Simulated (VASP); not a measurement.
# LuBi (Fm-3m) in VASP: notebook

The runs below take LuBi through single point, with PBEsol.

Program: VASP 6.6.1. These are calculated values, not measurements. Logs are shortened: lines on timing, memory, paths and dates and some standing lists are left out, and cuts for length are marked.

## 1. The cell of the first run

The structure is cubic, space group Fm-3m (No. 225). Conventional cell: a = 6.014 Å, b = 6.014 Å, c = 6.014 Å, α = 90.00°, β = 90.00°, γ = 90.00°. Within 4.0 Å of Lu (site symmetry m-3m) lie 6 Bi at 3.01 Å. Within 4.0 Å of Bi (site symmetry m-3m) lie 6 Lu at 3.01 Å.

## 2. Single point, PBEsol

The input, INCAR:

```
SYSTEM = LuBi
  PREC = Accurate
  ENCUT = 520
  EDIFF = 1E-7
  ISMEAR = -1
  SIGMA = 0.08
  LREAL = .False.
  LASPH = .True.
  NELM = 80
  ALGO = Normal
  ISIF = 2
  LWAVE = .False.
  LCHARG = .True.
  GGA = PS
  LELF = .True.
  LVHAR = .True.
  NBANDS = 27
```

The input, KPOINTS:

```
Automatic mesh
0
Gamma
  14 14 14
  0 0 0
```

The input, POSCAR:

```
LuBi
1.0
    0.0000000000      3.0069181649      3.0069181649
    3.0069181649      0.0000000000      3.0069181649
    3.0069181649      3.0069181649      0.0000000000
Lu Bi
1 1
Direct
    0.5000000000      0.5000000000      0.5000000000
    0.0000000000      0.0000000000      0.0000000000
```

Potentials or basis: VASP PAW PBE potentials, release 64 (Lu, Bi_d).

The run is started by

```sh
cat potpaw_PBE.64/Lu/POTCAR potpaw_PBE.64/Bi_d/POTCAR > POTCAR
mpirun -np 1 vasp_std > vasp.out
```

OUTCAR:

```text
SYSTEM = LuBi
   PREC = Accurate
   ENCUT = 520
   EDIFF = 1E-7
   ISMEAR = -1
   LREAL = .False.
   LASPH = .True.
   NELM = 80
   ISIF = 2
   GGA = PS

 ion  position               nearest neighbor table
   1  0.500  0.500  0.500-   2 3.01   2 3.01   2 3.01   2 3.01   2 3.01   2 3.01
   2  0.000  0.000  0.000-   1 3.01   1 3.01   1 3.01   1 3.01   1 3.01   1 3.01

  LATTYP: Found a face centered cubic cell.
 ALAT       =     6.0138363298

  Lattice vectors:

 A1 = (   0.0000000000,   3.0069181649,   3.0069181649)
 A2 = (   3.0069181649,   0.0000000000,   3.0069181649)
 A3 = (   3.0069181649,   3.0069181649,   0.0000000000)

Analysis of symmetry for initial positions (statically):
=====================================================================
 Subroutine PRICEL returns:
 Original cell was already a primitive cell.

 Routine SETGRP: Setting up the symmetry group for a
 face centered cubic supercell.

 Subroutine GETGRP returns: Found 48 space group operations
 (whereof 48 operations were pure point group operations)
 out of a pool of 48 trial point group operations.

The static configuration has the point symmetry O_h .

Analysis of symmetry for dynamics (positions and initial velocities):
=====================================================================
 Subroutine PRICEL returns:
 Original cell was already a primitive cell.

 Routine SETGRP: Setting up the symmetry group for a
 face centered cubic supercell.

 Subroutine GETGRP returns: Found 48 space group operations
 (whereof 48 operations were pure point group operations)
 out of a pool of 48 trial point group operations.

The dynamic configuration has the point symmetry O_h .

 Subroutine INISYM returns: Found 48 space group operations
 (whereof 48 operations are pure point group operations),
 and found     1 'primitive' translations

----------------------------------------------------------------------------------------

                                     Primitive cell

  volume of cell :      54.3744

  direct lattice vectors                    reciprocal lattice vectors
     0.000000000  3.006918165  3.006918165    -0.166283208  0.166283208  0.166283208
     3.006918165  0.000000000  3.006918165     0.166283208 -0.166283208  0.166283208
     3.006918165  3.006918165  0.000000000     0.166283208  0.166283208 -0.166283208

  length of vectors
     4.252424450  4.252424450  4.252424450     0.288010965  0.288010965  0.288010965

  position of ions in fractional coordinates (direct lattice)
     0.500000000  0.500000000  0.500000000
     0.000000000  0.000000000  0.000000000

  ion indices of the primitive-cell ions
   primitive index   ion index
                 1           1
                 2           2

----------------------------------------------------------------------------------------

 KPOINTS: Automatic mesh

Automatic generation of k-mesh.
 Grid dimensions read from file:
 generate k-points for:   14   14   14

 Generating k-lattice:

  Cartesian coordinates                     Fractional coordinates (reciprocal lattice)
    -0.011877372  0.011877372  0.011877372     0.071428571  0.000000000  0.000000000
     0.011877372 -0.011877372  0.011877372     0.000000000  0.071428571  0.000000000
     0.011877372  0.011877372 -0.011877372     0.000000000  0.000000000  0.071428571

  Length of vectors
     0.020572212  0.020572212  0.020572212

  Shift w.r.t. Gamma in fractional coordinates (k-lattice)
     0.000000000  0.000000000  0.000000000

 Subroutine IBZKPT returns following result:
 ===========================================

 Found    104 irreducible k-points:

 Following reciprocal coordinates:
            Coordinates               Weight
  0.000000  0.000000  0.000000      1.000000
  0.071429  0.000000  0.000000      8.000000
  0.142857  0.000000  0.000000      8.000000
  0.214286  0.000000  0.000000      8.000000
  0.285714  0.000000  0.000000      8.000000
  0.357143  0.000000  0.000000      8.000000
[... 16 lines left out ...]
  0.214286  0.142857  0.000000     24.000000
  0.285714  0.142857  0.000000     24.000000
 [... further k-points ...]
   k-points           NKPTS =    104   k-points in BZ     NKDIM =    104   number of bands    NBANDS=     27
   number of dos      NEDOS =    301   number of ions     NIONS =      2
   total plane-waves  NPLWV =  32768
   dimension x,y,z NGX =    32 NGY =   32 NGZ =   32
   dimension x,y,z NGXF=    64 NGYF=   64 NGZF=   64
   ions per type =               1   1
   NGX,Y,Z   is equivalent  to a cutoff of  12.51, 12.51, 12.51 a.u.
   NGXF,Y,Z  is equivalent  to a cutoff of  25.02, 25.02, 25.02 a.u.
 SYSTEM =  LuBi
   PREC   = accura    normal or accurate (medium, high low for compatibility)
   ISTART =      0    job   : 0-new  1-cont  2-samecut
   ICHARG =      2    charge: 1-file 2-atom 10-const
   ISPIN  =      1    spin polarized calculation?
   LNONCOLLINEAR =      F non collinear calculations
   LSORBIT =      F    spin-orbit coupling
   LASPH  =      T    aspherical Exc in radial PAW
   ENCUT  =  520.0 eV  38.22 Ry    6.18 a.u.   7.91  7.91  7.91*2*pi/ulx,y,z
   NELM   =     80;   NELMIN=  2; NELMDL= -5     # of ELM steps
   EDIFF  = 0.1E-06   stopping-criterion for ELM
   LREAL  =      F    real-space projection
   EDIFFG = 0.1E-05   stopping-criterion for IOM
   NSW    =      0    number of steps for IOM
   IBRION =     -1    ionic relax: 0-MD 1-quasi-New 2-CG
   NFREE  =      0    steps in history (QN), initial steepest desc. (CG)
   ISIF   =      2    stress and relaxation
   ISYM   =      2    0-nonsym 1-usesym 2-fastsym
   POTIM  = 0.5000    time-step for ionic-motion
   TEBEG  =    0.0;   TEEND  =   0.0 temperature during run
   PSTRESS=    0.0 pullay stress
   NELECT =      40.0000    total number of electrons
   NUPDOWN=      -1.0000    fix difference up-down
   EMIN   =  10.00;   EMAX   =-10.00  energy-range for DOS
   EFERMI =   0.00;   METHOD = LEGACY
   ISMEAR =    -1;   SIGMA  =   0.08  broadening in eV -4-tet -1-fermi 0-gaus
   EFERMI_NEDOS =   21; number of points for ismear=-14 and -15
   IALGO  =     38    algorithm
   IMIX   =      4    mixing-type and parameters
     AMIX     =   0.40;   BMIX     =  1.00
     AMIX_MAG =   1.60;   BMIX_MAG =  1.00
  volume/ion in A,a.u.               =      27.19       183.47
  Fermi-wavevector in a.u.,A,eV,Ry     =   1.477848  2.792729 29.715613  2.184036
  Thomas-Fermi vector in A             =   2.592202
   LORBIT       =      0    0 simple, 1 ext, 2 COOP (PROOUT), +10 PAW based schemes
   GGA     = PS    functional components
   LHFCALC =     F    Hartree Fock is set to
   AEXX    =    0.0000 exact exchange contribution
   IVDW    =     0    specifies the selected vdW correction
   LEPSILON=     F    determine dielectric tensor
   LRPA    =     F    only Hartree local field effects (RPA)
 non-spin polarized calculation
  energy-cutoff  :      520.00
  volume of cell :       54.37
 maximum number of plane-waves:      1476
   NGX = 15   NGY = 15   NGZ = 15

 number of electron      40.0000004 magnetization

 Free energy of the ion-electron system (eV)
  ---------------------------------------------------
  ext. energy  EPLUGINS =         0.00000000
  ---------------------------------------------------
  free energy    TOTEN  =       -10.73564234 eV

  energy without entropy =      -10.72822146  energy(sigma->0) =      -10.73193190

 E-fermi :   5.7703     XC(G=0): -10.9869

 val. band max:        5.6808963108   @ k =   0.4286   0.3571   0.0000
 cond. band min:       5.7703510755   @ k =   0.1429   0.0714   0.0000
 fundamental gap:      0.0894547648
 Fermi energy:         5.7702821221

 k-point     1 :       0.0000    0.0000    0.0000
  band No.  band energies     occupation
      1     -50.8540      2.00000
      2     -21.5248      2.00000
      3     -21.5248      2.00000
      4     -21.5248      2.00000
      5     -16.4243      2.00000
      6     -16.4243      2.00000
[... 19 lines left out ...]
     26       8.4826      0.00000
     27      11.9690      0.00000

 k-point     2 :       0.0714    0.0000    0.0000
  band No.  band energies     occupation
      1     -50.8539      2.00000
      2     -21.5289      2.00000
      3     -21.5265      2.00000
      4     -21.5265      2.00000
      5     -16.4213      2.00000
      6     -16.4213      2.00000
[... 19 lines left out ...]
     26       9.2520      0.00000
     27      12.1696      0.00000

 k-point     3 :       0.1429    0.0000    0.0000
  band No.  band energies     occupation
      1     -50.8537      2.00000
      2     -21.5403      2.00000
      3     -21.5312      2.00000
      4     -21.5312      2.00000
      5     -16.4126      2.00000
      6     -16.4126      2.00000
[... 19 lines left out ...]
     26      10.5372      0.00000
     27      12.6865      0.00000

 k-point     4 :       0.2143    0.0000    0.0000
  band No.  band energies     occupation
      1     -50.8534      2.00000
      2     -21.5567      2.00000
      3     -21.5380      2.00000
      4     -21.5380      2.00000
      5     -16.4002      2.00000
      6     -16.4002      2.00000
[... 19 lines left out ...]
     26      11.5374      0.00000
     27      13.1478      0.00000

 k-point     5 :       0.2857    0.0000    0.0000
  band No.  band energies     occupation
      1     -50.8531      2.00000
      2     -21.5749      2.00000
      3     -21.5455      2.00000
      4     -21.5455      2.00000
      5     -16.3865      2.00000
      6     -16.3865      2.00000
[... 19 lines left out ...]
     26      11.3715      0.00000
     27      14.0188      0.00000

 k-point     6 :       0.3571    0.0000    0.0000
  band No.  band energies     occupation
      1     -50.8528      2.00000
      2     -21.5911      2.00000
      3     -21.5522      2.00000
      4     -21.5522      2.00000
      5     -16.3742      2.00000
      6     -16.3742      2.00000
[... 444 lines left out ...]
      1     -50.8538      2.00000
      2     -21.5360      2.00000
      3     -21.5300      2.00000
      4     -21.5276      2.00000
      5     -16.4198      2.00000
      6     -16.4133      2.00000
[... 19 lines left out ...]
     26      10.2171      0.00000
     27      12.4796      0.00000

 k-point    22 :       0.1429    0.1429    0.0000
  band No.  band energies     occupation
      1     -50.8536      2.00000
      2     -21.5491      2.00000
      3     -21.5299      2.00000
      4     -21.5299      2.00000
      5     -16.4216      2.00000
      6     -16.4014      2.00000
[... 19 lines left out ...]
     26      11.9814      0.00000
     27      12.9418      0.00000

 k-point    23 :       0.2143    0.1429    0.0000
  band No.  band energies     occupation
      1     -50.8534      2.00000
      2     -21.5601      2.00000
      3     -21.5343      2.00000
      4     -21.5336      2.00000
      5     -16.4175      2.00000
      6     -16.3928      2.00000
[... 19 lines left out ...]
     26      12.8812      0.00000
     27      13.4577      0.00000

 k-point    24 :       0.2857    0.1429    0.0000
  band No.  band energies     occupation
      1     -50.8531      2.00000
      2     -21.5721      2.00000
      3     -21.5419      2.00000
      4     -21.5393      2.00000
      5     -16.4083      2.00000
      6     -16.3842      2.00000
[... 19 lines left out ...]
     26      12.2369      0.00000
     27      13.8833      0.00000

 [... further k-points ...]
[... 5 lines left out ...]
  --------------------------------------------------------------------------------------
  -------------------------------------------------------------------------------------
  Total        1.4001406      1.4001406      1.4001406     -0.0000000      0.0000000     -0.0000000
  in kB       41.2560276     41.2560276     41.2560276     -0.0000000      0.0000000     -0.0000000
  external PRESSURE =      41.2560276 kB  Pullay stress =       0.0000000 kB

 VOLUME and BASIS-vectors are now :
 -----------------------------------------------------------------------------
  energy-cutoff  :      520.00
  volume of cell :       54.37
      direct lattice vectors                 reciprocal lattice vectors
     0.000000000  3.006918165  3.006918165    -0.166283208  0.166283208  0.166283208
     3.006918165  0.000000000  3.006918165     0.166283208 -0.166283208  0.166283208
     3.006918165  3.006918165  0.000000000     0.166283208  0.166283208 -0.166283208

 POSITION                                       TOTAL-FORCE (eV/Angst)
 -----------------------------------------------------------------------------------
      3.00692      3.00692      3.00692        -0.000000      0.000000      0.000000
      0.00000      0.00000      0.00000         0.000000     -0.000000     -0.000000
 -----------------------------------------------------------------------------------
    total drift:                                0.000000     -0.000000      0.000000

  FREE ENERGIE OF THE ION-ELECTRON SYSTEM (eV)
  ---------------------------------------------------
  free  energy   TOTEN  =       -10.7356423365 eV

  energy  without entropy=      -10.7282214558  energy(sigma->0) =      -10.73193190
```

It took 5.1 min on 1 thread of Intel Xeon 8259CL, shared host; peak memory 0.27 GiB.

What came out:

```
Free energy            : -10.7356 eV
Pressure               : 4.1 GPa
Band gap on the k mesh : zero (bands 20 and 21 overlap by 1.73 eV)
```

Caveat: the cell stands under pressure; the PAW data sets were made with another functional, which shifts forces and pressure a little; spin-orbit coupling is left out, which moves the levels of the heavy elements.

(Continued in part 2 of 2.)

The gap in the log of VASP goes by the Fermi energy; the results here count the filled bands.